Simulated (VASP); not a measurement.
# BaFeO2F (P4/mmm) in VASP: further runs, part 2 of 2

VASP 6.6.1. Earlier steps stand in the parts before.

**3. Single point, PBEsol, collinear spin, ferromagnetic start (11.47 Å³/atom)**

This run uses another cell than the first one, of 11.47 Å³/atom.

File INCAR:

```
SYSTEM = BaFeO2F
PREC     = Accurate       ! precision mode
ENCUT    = 520            ! plane-wave cutoff, eV
EDIFF    = 1E-6           ! SCF threshold, eV
ISMEAR   = 0              ! smearing method
SIGMA    = 0.1            ! smearing width, eV
LREAL    = .FALSE.        ! projectors in reciprocal space
LASPH    = .TRUE.         ! aspherical terms in the spheres
NELM     = 150            ! most SCF steps
ALGO     = Normal         ! electronic algorithm
ISIF     = 2              ! what is computed and relaxed
LWAVE    = .FALSE.        ! write WAVECAR
LCHARG   = .FALSE.        ! write CHGCAR
ISPIN    = 2              ! spin polarisation
MAGMOM   = 0 3.13 0.19 0.19 0 ! initial moments
LORBIT   = 11             ! projections on sites
LMAXMIX  = 4              ! l up to which the mixer works
GGA      = PS             ! functional
NBANDS   = 30             ! bands
```

File KPOINTS:

```
regular mesh
0
G
  10 10 8
  0 0 0
```

File POSCAR:

```
BaFeO2F
1.0
    3.7350187879      0.0000000000      0.0000000000
    0.0000000000      3.7350187879      0.0000000000
    0.0000000000      0.0000000000      4.1119644651
Ba Fe O F
1 1 2 1
Direct
    0.0000000000      0.0000000000      0.0000000000
    0.5000000000      0.5000000000      0.5000000000
    0.5000000000      0.0000000000      0.5000000000
    0.0000000000      0.5000000000      0.5000000000
    0.5000000000      0.5000000000      0.0000000000
```

Potentials or basis: VASP PAW PBE potentials, release 64 (Ba_sv, Fe, O, F).

Command:

```console
$ cat potpaw_PBE.64/Ba_sv/POTCAR potpaw_PBE.64/Fe/POTCAR potpaw_PBE.64/O/POTCAR potpaw_PBE.64/F/POTCAR > POTCAR
$ mpirun -np 1 vasp_std > vasp.out
```

OUTCAR:

```text
SYSTEM = BaFeO2F
   PREC = Accurate
   ENCUT = 520
   EDIFF = 1E-6
   ISMEAR = 0
   LREAL = .FALSE.
   LASPH = .TRUE.
   NELM = 150
   ISIF = 2
   ISPIN = 2
   LORBIT = 11
   GGA = PS

 ion  position               nearest neighbor table
   1  0.000  0.000  0.000-   5 2.64   5 2.64   5 2.64   5 2.64   4 2.78   4 2.78   4 2.78   4 2.78
                             3 2.78   3 2.78   3 2.78   3 2.78   2 3.35   2 3.35   2 3.35   2 3.35
   2  0.500  0.500  0.500-   3 1.87   4 1.87   3 1.87   4 1.87   5 2.06   5 2.06   1 3.35   1 3.35
                             1 3.35   1 3.35   1 3.35   1 3.35   1 3.35   1 3.35
   3  0.500  0.000  0.500-   2 1.87   2 1.87   1 2.78   1 2.78   1 2.78   1 2.78
   4  0.000  0.500  0.500-   2 1.87   2 1.87   1 2.78   1 2.78   1 2.78   1 2.78
   5  0.500  0.500  0.000-   2 2.06   2 2.06   1 2.64   1 2.64   1 2.64   1 2.64

  LATTYP: Found a simple tetragonal cell.
 ALAT       =     3.7350187879
 C/A-ratio  =     1.1009220297

  Lattice vectors:

 A1 = (   3.7350187879,   0.0000000000,   0.0000000000)
 A2 = (   0.0000000000,   3.7350187879,   0.0000000000)
 A3 = (   0.0000000000,   0.0000000000,   4.1119644651)

Analysis of symmetry for initial positions (statically):
=====================================================================
 Subroutine PRICEL returns:
 Original cell was already a primitive cell.

 Routine SETGRP: Setting up the symmetry group for a
 simple tetragonal supercell.

 Subroutine GETGRP returns: Found 16 space group operations
 (whereof 16 operations were pure point group operations)
 out of a pool of 16 trial point group operations.

The static configuration has the point symmetry D_4h.

Analysis of symmetry for dynamics (positions and initial velocities):
=====================================================================
 Subroutine PRICEL returns:
 Original cell was already a primitive cell.

 Routine SETGRP: Setting up the symmetry group for a
 simple tetragonal supercell.

 Subroutine GETGRP returns: Found 16 space group operations
 (whereof 16 operations were pure point group operations)
 out of a pool of 16 trial point group operations.

The dynamic configuration has the point symmetry D_4h.

Analysis of structural, dynamic, and magnetic symmetry:
=====================================================================
 Subroutine PRICEL returns:
 Original cell was already a primitive cell.

 Routine SETGRP: Setting up the symmetry group for a
 simple tetragonal supercell.

 Subroutine GETGRP returns: Found 16 space group operations
 (whereof 16 operations were pure point group operations)
 out of a pool of 16 trial point group operations.

The overall configuration has the point symmetry D_4h.

 Subroutine INISYM returns: Found 16 space group operations
 (whereof 16 operations are pure point group operations),
 and found     1 'primitive' translations

----------------------------------------------------------------------------------------

                                     Primitive cell

  volume of cell :      57.3634

  direct lattice vectors                    reciprocal lattice vectors
     3.735018788  0.000000000  0.000000000     0.267736270  0.000000000  0.000000000
     0.000000000  3.735018788  0.000000000     0.000000000  0.267736270  0.000000000
     0.000000000  0.000000000  4.111964465     0.000000000  0.000000000  0.243192763

  length of vectors
[... 88 lines left out ...]
   EDIFF  = 0.1E-05   stopping-criterion for ELM
   LREAL  =      F    real-space projection
   EDIFFG = 0.1E-04   stopping-criterion for IOM
   NSW    =      0    number of steps for IOM
   IBRION =     -1    ionic relax: 0-MD 1-quasi-New 2-CG
   NFREE  =      0    steps in history (QN), initial steepest desc. (CG)
   ISIF   =      2    stress and relaxation
   ISYM   =      2    0-nonsym 1-usesym 2-fastsym
   POTIM  = 0.5000    time-step for ionic-motion
   TEBEG  =    0.0;   TEEND  =   0.0 temperature during run
   PSTRESS=    0.0 pullay stress
   NELECT =      37.0000    total number of electrons
   NUPDOWN=      -1.0000    fix difference up-down
   EMIN   =  10.00;   EMAX   =-10.00  energy-range for DOS
   EFERMI =   0.00;   METHOD = LEGACY
   ISMEAR =     0;   SIGMA  =   0.10  broadening in eV -4-tet -1-fermi 0-gaus
   EFERMI_NEDOS =   21; number of points for ismear=-14 and -15
   IALGO  =     38    algorithm
   IMIX   =      4    mixing-type and parameters
     AMIX     =   0.40;   BMIX     =  1.00
     AMIX_MAG =   1.60;   BMIX_MAG =  1.00
  volume/ion in A,a.u.               =      11.47        77.42
  Fermi-wavevector in a.u.,A,eV,Ry     =   1.414481  2.672981 27.221942  2.000756
  Thomas-Fermi vector in A             =   2.536019
   LORBIT       =     11    0 simple, 1 ext, 2 COOP (PROOUT), +10 PAW based schemes
   GGA     = PS    functional components
   LHFCALC =     F    Hartree Fock is set to
   AEXX    =    0.0000 exact exchange contribution
   IVDW    =     0    specifies the selected vdW correction
   LEPSILON=     F    determine dielectric tensor
   LRPA    =     F    only Hartree local field effects (RPA)
 spin polarized calculation
 Gauss-broadening in eV      SIGMA  =   0.10
  energy-cutoff  :      520.00
  volume of cell :       57.36
 maximum number of plane-waves:      1564
 NGX is ok and might be reduce to    28
   NGX = 13   NGY = 13   NGZ = 15

 number of electron      36.9999982 magnetization       3.4356964

 Free energy of the ion-electron system (eV)
  ---------------------------------------------------
  ext. energy  EPLUGINS =         0.00000000
  ---------------------------------------------------
  free energy    TOTEN  =       -34.51733902 eV

  energy without entropy =      -34.50992433  energy(sigma->0) =      -34.51363168

 E-fermi :   5.2029     XC(G=0): -11.9326

 val. band max:        5.2028708706   @ k =   0.2000   0.2000   0.2500
 cond. band min:       5.2060426679   @ k =   0.2000   0.1000   0.1250
 fundamental gap:      0.0031717973
 Fermi energy:         5.2028746327

 spin component 1

 k-point     1 :       0.0000    0.0000    0.0000
  band No.  band energies     occupation
      1     -22.0056      1.00000
      2     -19.5909      1.00000
      3     -13.9448      1.00000
      4     -12.9391      1.00000
      5      -7.0223      1.00000
      6      -6.8930      1.00000
[... 781 lines left out ...]
     29      18.6306      0.00000
     30      20.6417      0.00000

 [... further k-points ...]

 spin component 2

 k-point     1 :       0.0000    0.0000    0.0000
  band No.  band energies     occupation
      1     -21.9675      1.00000
      2     -19.4524      1.00000
      3     -13.6278      1.00000
      4     -12.5852      1.00000
      5      -6.9755      1.00000
      6      -6.8714      1.00000
[... 781 lines left out ...]
     29      19.0752      0.00000
     30      20.9705      0.00000

 [... further k-points ...]
[... 5 lines left out ...]
  --------------------------------------------------------------------------------------
  -------------------------------------------------------------------------------------
  Total        6.3236959      6.3236959      6.0181012      0.0000000     -0.0000000      0.0000000
  in kB      176.6227438    176.6227438    168.0873892      0.0000000     -0.0000000      0.0000000
  external PRESSURE =     173.7776256 kB  Pullay stress =       0.0000000 kB

 VOLUME and BASIS-vectors are now :
 -----------------------------------------------------------------------------
  energy-cutoff  :      520.00
  volume of cell :       57.36
      direct lattice vectors                 reciprocal lattice vectors
     3.735018788  0.000000000  0.000000000     0.267736270  0.000000000  0.000000000
     0.000000000  3.735018788  0.000000000     0.000000000  0.267736270  0.000000000
     0.000000000  0.000000000  4.111964465     0.000000000  0.000000000  0.243192763

 POSITION                                       TOTAL-FORCE (eV/Angst)
 -----------------------------------------------------------------------------------
      0.00000      0.00000      0.00000         0.000000      0.000000      0.000000
      1.86751      1.86751      2.05598         0.000000      0.000000      0.000000
      1.86751      0.00000      2.05598         0.000000      0.000000      0.000000
      0.00000      1.86751      2.05598         0.000000      0.000000      0.000000
      1.86751      1.86751      0.00000         0.000000      0.000000      0.000000
 -----------------------------------------------------------------------------------
    total drift:                                0.000000      0.000000      0.000000

  FREE ENERGIE OF THE ION-ELECTRON SYSTEM (eV)
  ---------------------------------------------------
  free  energy   TOTEN  =       -34.5173390249 eV

  energy  without entropy=      -34.5099243294  energy(sigma->0) =      -34.51363168

 total charge

# of ion       s       p       d       tot
------------------------------------------
    1        2.007   5.648   0.375   8.029
    2        0.412   0.666   6.209   7.287
    3        1.558   3.459   0.000   5.017
    4        1.558   3.459   0.000   5.017
    5        1.740   4.386   0.000   6.126
--------------------------------------------------
tot          7.275  17.617   6.585  31.477

 magnetization (x)

# of ion       s       p       d       tot
------------------------------------------
    1        0.001   0.004   0.005   0.010
    2        0.022   0.018   2.856   2.896
    3        0.008   0.148   0.000   0.156
    4        0.008   0.148   0.000   0.156
    5        0.009   0.067   0.000   0.075
--------------------------------------------------
tot          0.048   0.385   2.861   3.294
```

Wall time 11 min (1 thread of AMD EPYC 7R13, shared host); peak memory 0.37 GiB.

Results:

| Property | Result |
| --- | --- |
| Free energy | -34.5173 eV |
| Pressure | 17.4 GPa |
| Net moment | 3.44 μB per cell |
| Site moments | Ba +0.01; Fe +2.90; O +0.16; F +0.07 μB |
| Valence electrons inside the program's atomic spheres | Ba 8.03; Fe 7.29; O 5.02; F 6.13 |

Stress tensor (GPa, compression positive):
```
17.66  0.00  0.00
 0.00 17.66  0.00
 0.00  0.00 16.81
```

Caveat: the cell stands under pressure; the PAW data sets were made with another functional, which shifts forces and pressure a little; spin-orbit coupling is left out, which moves the levels of the heavy elements; a cell with one magnetic atom can't hold antiferromagnetic order, which such compounds often take; semilocal functionals often make such compounds metallic where correlation or magnetic order opens a gap, which also shifts bond lengths. With open d or f shells a metallic result of PBEsol can be an artefact of self-interaction; +U or a hybrid may open a gap.
